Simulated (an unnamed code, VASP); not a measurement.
# PIr2: VASP beside the unnamed code, part 2 of 2

Wanted: the spread between two codes on one cell, functional and k mesh. The cell is taken from a series of VASP runs on this material, whose earlier steps may have relaxed, scaled or displaced it; both programs get it as it stands.

VASP 6.6.1 and the unnamed code.

So far: The structure; the unnamed code: relaxation of cell and atoms, r2SCAN with rVV10.

## 3. VASP: relaxation of cell and atoms, r2SCAN with rVV10

Level of this step: r2SCAN with rVV10; plane waves and PAW (Ir, P) (VASP).

The same cell, functional, mesh and smearing now go to VASP, with its own data sets and cutoff.

Lines of VASP's logs that name or quote its potential files are left out.

Contents of INCAR:

```
SYSTEM = PIr2
PREC = Accurate
ENCUT = 450
EDIFF = 1E-06
NELM = 100
ISMEAR = 1
SIGMA = 0.1
LREAL = .FALSE.
ALGO = Normal
METAGGA = R2SCAN
LUSE_VDW = .TRUE.
IVDW_NL = 2
BPARAM = 11.95
CPARAM = 0.0093
LASPH = .TRUE.
NBANDS = 17
LORBIT = 11
LWAVE = .FALSE.
LCHARG = .FALSE.
KPAR = 2
IBRION = 2
NSW = 50
ISIF = 3
EDIFFG = -0.01
```

Contents of POSCAR:

```
PIr2
1.0
    0.0000000000      2.7675000000      2.7675000000
    2.7675000000      0.0000000000      2.7675000000
    2.7675000000      2.7675000000      0.0000000000
Ir P
2 1
Direct
    0.7500000000      0.7500000000      0.7500000000
    0.2500000000      0.2500000000      0.2500000000
    0.0000000000      0.0000000000      0.0000000000
```

Contents of KPOINTS:

```
Automatic mesh
0
Gamma
8 8 8
0 0 0
```

The projector-augmented-wave data sets are Ir and P (PBE family, release 64).

Run with:

```
$ mpirun -np 2 vasp_std
```

Numbers of over 12 decimals in the logs are rounded to 6 here.

The program printed:

```text
[banner, memory and clock lines left out]
running    2 mpi-ranks, on    1 nodes
 distrk:  each k-point on    1 cores,    2 groups
 distr:  one band on    1 cores,    1 groups

 POSCAR found type information on POSCAR IrP
 POSCAR found :  2 types and       3 ions
|                                                                             |
|               ----> ADVICE to this user running VASP <----                  |
|                                                                             |
|     You have switched on vdW-DFT.                                           |
|     This routine was written and supplied by Jiri Klimes. We recommend      |
|     that you carefully read and cite the following publications:            |
|       J. Klimes, D.R. Bowler, A. Michelides                                 |
|          J. Phys.: Cond Matt. 22 022201 (2010)                              |
|       J. Klimes, D.R. Bowler, A. Michelides                                 |
|          Phys. Rev. B. 83, 195131 (2011)                                    |
|     and references therein.                                                 |
|                                                                             |

|                                                                             |
|               ----> ADVICE to this user running VASP <----                  |
|                                                                             |
|     You enforced a specific xc type in the INCAR file but a different       |
|     [... a line on the potential file left out ...]
|     I HOPE YOU KNOW WHAT YOU ARE DOING!                                     |
|                                                                             |

 LDA part: xc-table for (None), standard interpolation
 POSCAR, INCAR and KPOINTS ok, starting setup
 FFT: planning ... GRIDC
 FFT: planning ... GRID_SOFT
 FFT: planning ... GRID
 WAVECAR not read
 entering main loop
       N       E                     dE             d eps       ncg     rms          rms(c)
Total rVV10 correction in eV:      0.3710798    30.3482851
Total rVV10 correction in eV:      0.3710798    30.3482851
DAV:   1     0.800200471521E+02    0.80020E+02   -0.97232E+03   986   0.115E+03
DAV:   2    -0.111137426725E+03   -0.19116E+03   -0.18170E+03   988   0.338E+02
DAV:   3    -0.120149115110E+03   -0.90117E+01   -0.88379E+01  1299   0.785E+01
DAV:   4    -0.120318441564E+03   -0.16933E+00   -0.16898E+00  1192   0.109E+01
DAV:   5    -0.120321914714E+03   -0.34731E-02   -0.34725E-02  1379   0.145E+00    0.259E+01
Total rVV10 correction in eV:      0.3488859    30.3482852
Total rVV10 correction in eV:      0.3488859    30.3482852
DAV:   6    -0.114834088385E+03    0.54878E+01   -0.48572E+00  1294   0.254E+01    0.987E+00
Total rVV10 correction in eV:      0.3486923    30.3482852
Total rVV10 correction in eV:      0.3486923    30.3482852
DAV:   7    -0.114789834666E+03    0.44254E-01   -0.20671E-01  1254   0.493E+00    0.572E+00
Total rVV10 correction in eV:      0.3461008    30.3482852
Total rVV10 correction in eV:      0.3461008    30.3482852
DAV:   8    -0.114774760469E+03    0.15074E-01   -0.24158E-02  1063   0.128E+00    0.553E-01
Total rVV10 correction in eV:      0.3457985    30.3482852
Total rVV10 correction in eV:      0.3457985    30.3482852
DAV:   9    -0.114773790215E+03    0.97025E-03   -0.36605E-03  1417   0.727E-01    0.310E-01
Total rVV10 correction in eV:      0.3456386    30.3482852
Total rVV10 correction in eV:      0.3456386    30.3482852
DAV:  10    -0.114773921914E+03   -0.13170E-03   -0.44974E-04  1232   0.216E-01    0.997E-02
Total rVV10 correction in eV:      0.3456710    30.3482852
Total rVV10 correction in eV:      0.3456710    30.3482852
DAV:  11    -0.114773915473E+03    0.64416E-05   -0.10754E-05  1319   0.308E-02    0.117E-02
Total rVV10 correction in eV:      0.3456930    30.3482852
Total rVV10 correction in eV:      0.3456930    30.3482852
DAV:  12    -0.114773912252E+03    0.32204E-05   -0.26400E-06   971   0.163E-02    0.366E-03
Total rVV10 correction in eV:      0.3456886    30.3482852
Total rVV10 correction in eV:      0.3456886    30.3482852
DAV:  13    -0.114773912294E+03   -0.41532E-07   -0.64291E-07   611   0.117E-02
Total rVV10 correction in eV:      0.3456880    30.3482852
Total rVV10 correction in eV:      0.3456880    30.3482852
Total rVV10 correction in eV:      0.3456885    30.3482852
Total rVV10 correction in eV:      0.3456885    30.3482852
   1 F= -.11477391E+03 E0= -.11477447E+03  d E =-.114774E+03
 curvature:   0.00 expect dE= 0.000E+00 dE for cont linesearch  0.000E+00
 trial: gam= 0.00000 g(F)=  0.508E-47 g(S)=  0.203E-01 ort = 0.000E+00 (trialstep = 0.100E+01)
 search vector abs. value=  0.203E-01
 bond charge predicted
       N       E                     dE             d eps       ncg     rms          rms(c)
Total rVV10 correction in eV:      0.3469502    30.3482852
Total rVV10 correction in eV:      0.3469502    30.3482852
DAV:   1    -0.114863005178E+03   -0.89093E-01   -0.36513E+00  1009   0.243E+01    0.300E+00
Total rVV10 correction in eV:      0.3545309    30.3482855
Total rVV10 correction in eV:      0.3545309    30.3482855
DAV:   2    -0.114760201293E+03    0.10280E+00   -0.32880E-01  1163   0.685E+00    0.968E-01
Total rVV10 correction in eV:      0.3560978    30.3482855
Total rVV10 correction in eV:      0.3560978    30.3482855
DAV:   3    -0.114755882769E+03    0.43185E-02   -0.12981E-02  1070   0.907E-01    0.558E-01
Total rVV10 correction in eV:      0.3571313    30.3482855
Total rVV10 correction in eV:      0.3571313    30.3482855
DAV:   4    -0.114754505832E+03    0.13769E-02   -0.53306E-03  1034   0.428E-01    0.178E-01
Total rVV10 correction in eV:      0.3569192    30.3482855
Total rVV10 correction in eV:      0.3569192    30.3482855
DAV:   5    -0.114754459894E+03    0.45939E-04   -0.60211E-04  1220   0.220E-01    0.107E-01
Total rVV10 correction in eV:      0.3569200    30.3482855
Total rVV10 correction in eV:      0.3569200    30.3482855
DAV:   6    -0.114754460964E+03   -0.10699E-05   -0.10443E-04  1248   0.993E-02    0.474E-02
Total rVV10 correction in eV:      0.3568865    30.3482855
Total rVV10 correction in eV:      0.3568865    30.3482855
DAV:   7    -0.114754459677E+03    0.12867E-05   -0.13976E-05  1253   0.334E-02    0.736E-03
Total rVV10 correction in eV:      0.3568896    30.3482855
Total rVV10 correction in eV:      0.3568896    30.3482855
DAV:   8    -0.114754460578E+03   -0.90077E-06   -0.18218E-06   823   0.113E-02
Total rVV10 correction in eV:      0.3568895    30.3482855
Total rVV10 correction in eV:      0.3568895    30.3482855
Total rVV10 correction in eV:      0.3568910    30.3482855
Total rVV10 correction in eV:      0.3568910    30.3482855
   2 F= -.11475446E+03 E0= -.11475502E+03  d E =0.194517E-01
 trial-energy change:    0.019452  1 .order    0.018820   -0.020342    0.057983
 step:   0.2506(harm=  0.2597)  dis= 0.00000  next Energy=  -114.776452 (dE=-0.254E-02)
 bond charge predicted
       N       E                     dE             d eps       ncg     rms          rms(c)
Total rVV10 correction in eV:      0.3559509    30.3482855
Total rVV10 correction in eV:      0.3559509    30.3482855
DAV:   1    -0.114836095780E+03   -0.81636E-01   -0.20535E+00  1008   0.183E+01    0.253E+00
Total rVV10 correction in eV:      0.3503069    30.3482853
Total rVV10 correction in eV:      0.3503069    30.3482853
DAV:   2    -0.114779813320E+03    0.56282E-01   -0.16728E-01  1122   0.490E+00    0.617E-01
Total rVV10 correction in eV:      0.3489843    30.3482853
Total rVV10 correction in eV:      0.3489843    30.3482853
DAV:   3    -0.114777098010E+03    0.27153E-02   -0.82081E-03  1203   0.767E-01    0.314E-01
Total rVV10 correction in eV:      0.3483679    30.3482853
Total rVV10 correction in eV:      0.3483679    30.3482853
DAV:   4    -0.114776389482E+03    0.70853E-03   -0.23850E-03  1018   0.279E-01    0.121E-01
Total rVV10 correction in eV:      0.3484634    30.3482853
Total rVV10 correction in eV:      0.3484634    30.3482853
DAV:   5    -0.114776392065E+03   -0.25827E-05   -0.28810E-04  1242   0.176E-01    0.731E-02
Total rVV10 correction in eV:      0.3484838    30.3482853
Total rVV10 correction in eV:      0.3484838    30.3482853
DAV:   6    -0.114776394905E+03   -0.28402E-05   -0.31491E-05  1239   0.542E-02    0.359E-02
Total rVV10 correction in eV:      0.3484900    30.3482853
Total rVV10 correction in eV:      0.3484900    30.3482853
DAV:   7    -0.114776400513E+03   -0.56080E-05   -0.12576E-05  1120   0.208E-02    0.104E-02
Total rVV10 correction in eV:      0.3484918    30.3482853
Total rVV10 correction in eV:      0.3484918    30.3482853
DAV:   8    -0.114776399923E+03    0.59024E-06   -0.42615E-07   595   0.637E-03
Total rVV10 correction in eV:      0.3484904    30.3482853
Total rVV10 correction in eV:      0.3484904    30.3482853
Total rVV10 correction in eV:      0.3484894    30.3482853
Total rVV10 correction in eV:      0.3484894    30.3482853
   3 F= -.11477640E+03 E0= -.11477696E+03  d E =-.248763E-02
 curvature:  -0.13 expect dE=-0.115E-07 dE for cont linesearch -0.115E-07
 trial: gam=-0.00208 g(F)=  0.398E-46 g(S)=  0.887E-07 ort = 0.425E-04 (trialstep = 0.850E+00)
 search vector abs. value=  0.100E-09
 reached required accuracy - stopping structural energy minimisation
```

Hardware: 2 MPI ranks of AMD EPYC 9R14 (Zen 4), shared host.

OUTCAR, selected parts (step 3):

```text
ion  position               nearest neighbor table
   1  0.750  0.750  0.750-   3 2.40   3 2.40   3 2.40   3 2.40   2 2.77   2 2.77   2 2.77   2 2.77
                             2 2.77   2 2.77
   2  0.250  0.250  0.250-   3 2.40   3 2.40   3 2.40   3 2.40   1 2.77   1 2.77   1 2.77   1 2.77
                             1 2.77   1 2.77
   3  0.000  0.000  0.000-   1 2.40   1 2.40   1 2.40   1 2.40   2 2.40   2 2.40   2 2.40   2 2.40

  LATTYP: Found a face centered cubic cell.
 ALAT       =     5.5350000000

 Subroutine GETGRP returns: Found 48 space group operations
 (whereof 48 operations were pure point group operations)

The static configuration has the point symmetry O_h .

 Found     29 irreducible k-points:

   k-points           NKPTS =     29   k-points in BZ     NKDIM =     29   number of bands    NBANDS=     17

   dimension x,y,z NGX =    28 NGY =   28 NGZ =   28
   dimension x,y,z NGXF=    56 NGYF=   56 NGZF=   56

   ENCUT  =  450.0 eV  33.07 Ry    5.75 a.u.   6.77  6.77  6.77*2*pi/ulx,y,z

   NELECT =      23.0000    total number of electrons

 k-points in reciprocal lattice and weights: Automatic mesh
   0.00000000  0.00000000  0.00000000       0.002
   0.12500000  0.00000000  0.00000000       0.016
   0.25000000  0.00000000  0.00000000       0.016
   0.37500000  0.00000000  0.00000000       0.016
   0.50000000  0.00000000  0.00000000       0.008
   0.12500000  0.12500000  0.00000000       0.012
   0.25000000  0.12500000  0.00000000       0.047
   0.37500000  0.12500000  0.00000000       0.047
   0.50000000  0.12500000  0.00000000       0.047
[...]
-0.37500000  0.50000000  0.12500000       0.023
  -0.25000000  0.50000000  0.25000000       0.012

 average (electrostatic) potential at core
       1 -53.6613       2 -53.6613       3 -83.2502

 E-fermi :   9.6313

 k-point     1 :       0.0000    0.0000    0.0000
  band No.  band energies     occupation
    ...
      5       3.5963      2.00000
      6       3.5963      2.00000
      7       9.0491      2.00000
      8       9.0491      2.00000
      9       9.0491      2.00000
     10      10.4880     -0.00000
     11      11.4142     -0.00000
     12      11.4142     -0.00000
     13      14.3214      0.00000
     14      14.3214      0.00000
    ...

 k-point     2 :       0.1250    0.0000    0.0000
  band No.  band energies     occupation
    ...
      5       3.7776      2.00000
      6       3.7776      2.00000
      7       8.6341      2.00000
      8       8.7782      2.00000
      9       8.7782      2.00000
     10      10.6366     -0.00000
     11      10.6366     -0.00000
     12      10.9726     -0.00000
     13      12.7842      0.00000
     14      14.1707      0.00000
    ...

 k-point     3 :       0.2500    0.0000    0.0000
  band No.  band energies     occupation
    ...
      7       7.7244      2.00000
      8       8.0379      2.00000
      9       8.0379      2.00000
     10       9.2623      2.00000
     11       9.2623      2.00000
     12      10.1501     -0.00000
     13      12.2323      0.00000
     14      14.1714      0.00000
     15      14.1714      0.00000
     16      15.9830      0.00000
    ...

  Total        0.0013556      0.0013556      0.0013556     -0.0000000      0.0000000      0.0000000
  in kB        0.0508331      0.0508331      0.0508331     -0.0000000      0.0000000      0.0000000
  external PRESSURE =       0.0508331 kB  Pullay stress =       0.0000000 kB

  energy-cutoff  :      450.00
  volume of cell :       42.73
      direct lattice vectors                 reciprocal lattice vectors
     0.000000000  2.774742963  2.774742963    -0.180196871  0.180196871  0.180196871
     2.774742963  0.000000000  2.774742963     0.180196871 -0.180196871  0.180196871
     2.774742963  2.774742963  0.000000000     0.180196871  0.180196871 -0.180196871

 POSITION                                       TOTAL-FORCE (eV/Angst)
 -----------------------------------------------------------------------------------
      4.16211      4.16211      4.16211        -0.000000     -0.000000     -0.000000
      1.38737      1.38737      1.38737         0.000000      0.000000      0.000000
      0.00000      0.00000      0.00000        -0.000000     -0.000000     -0.000000
 -----------------------------------------------------------------------------------
    total drift:                                0.000000      0.000000     -0.000000

  FREE ENERGIE OF THE ION-ELECTRON SYSTEM (eV)
  ---------------------------------------------------
  free  energy   TOTEN  =      -114.7763999229 eV

  energy  without entropy=     -114.7780920757  energy(sigma->0) =     -114.77696397

 reached required accuracy - stopping structural energy minimisation

 total charge
# of ion       s       p       d       tot
------------------------------------------
    1        0.631   0.704   7.259   8.593
    2        0.631   0.704   7.259   8.593
    3        0.942   1.395   0.000   2.337
--------------------------------------------------
tot          2.204   2.802  14.517  19.523

[... 3 further parts left out ...]
```

CONTCAR:

```
PIr2
   1.00000000000000
     0.0000000000000000    2.7747429629478546    2.7747429629478546
     2.7747429629478546    0.0000000000000000    2.7747429629478546
     2.7747429629478546    2.7747429629478546    0.0000000000000000
  Ir              P
     2     1
Direct
     0.7500000000000000    0.7500000000000000    0.7500000000000000
     0.2500000000000000    0.2500000000000000    0.2500000000000000
     0.0000000000000000    0.0000000000000000    0.0000000000000000
```

This run has no spin polarisation. Its electron count is odd, so without a moment it is a metal by construction.

## 4. Side by side

Known differences besides the potentials themselves: VASP keeps PBE cores, the unnamed code makes them for the functional; both relaxations stop at a tolerance, which leaves soft axes loose, and VASP keeps its plane-wave basis; the data sets hold 39 valence electrons in the unnamed code (default PAW (the set named soft_2) files) and 23 in VASP; the cutoff is 500 eV in the unnamed code and 450 eV in VASP; the unnamed code adds a Pulay correction to the stress that steers its cell, VASP none. Total energies have different zeros and are not compared.

The two programs side by side:

```tsv
quantity	unnamed code	VASP	difference
volume (Å³)	42.38	42.73	-0.80 %
edge a after relaxation, in the typed setting (Å)	3.913	3.924	-0.27 %
```

The walks stopped with 0.02 GPa left in the unnamed code and 0.01 GPa in VASP; each walk ends within a tolerance, so the volume difference is uncertain by about these residues over the bulk modulus, most in soft cells.

## 5. Summary of results

| Item | Value |
| --- | --- |
| difference in volume (relaxation of cell and atoms, r2SCAN with rVV10) | -0.80 % |

The difference in volume is -0.80 % (relaxation of cell and atoms, r2SCAN with rVV10), within the 1.2 % picked in this series as the mark of a large difference, as far as the stopping tolerances let one tell. Such differences can come from data sets, numerical settings and the points named under the comparisons, not from the functional's error against experiment.

[Lines on the potential files, build, host, timing and source positions are cut from VASP's logs without a mark.]

[Logs are printed without paths, hosts, clocks, repeated set-up lines and the standing remarks that a program may print on its own settings, such as how far it seeks lower states.]

[Hosts, paths, dates, database ids (printed as entryN), source tags and the programs' standing remarks are cut or masked in the printed files.]
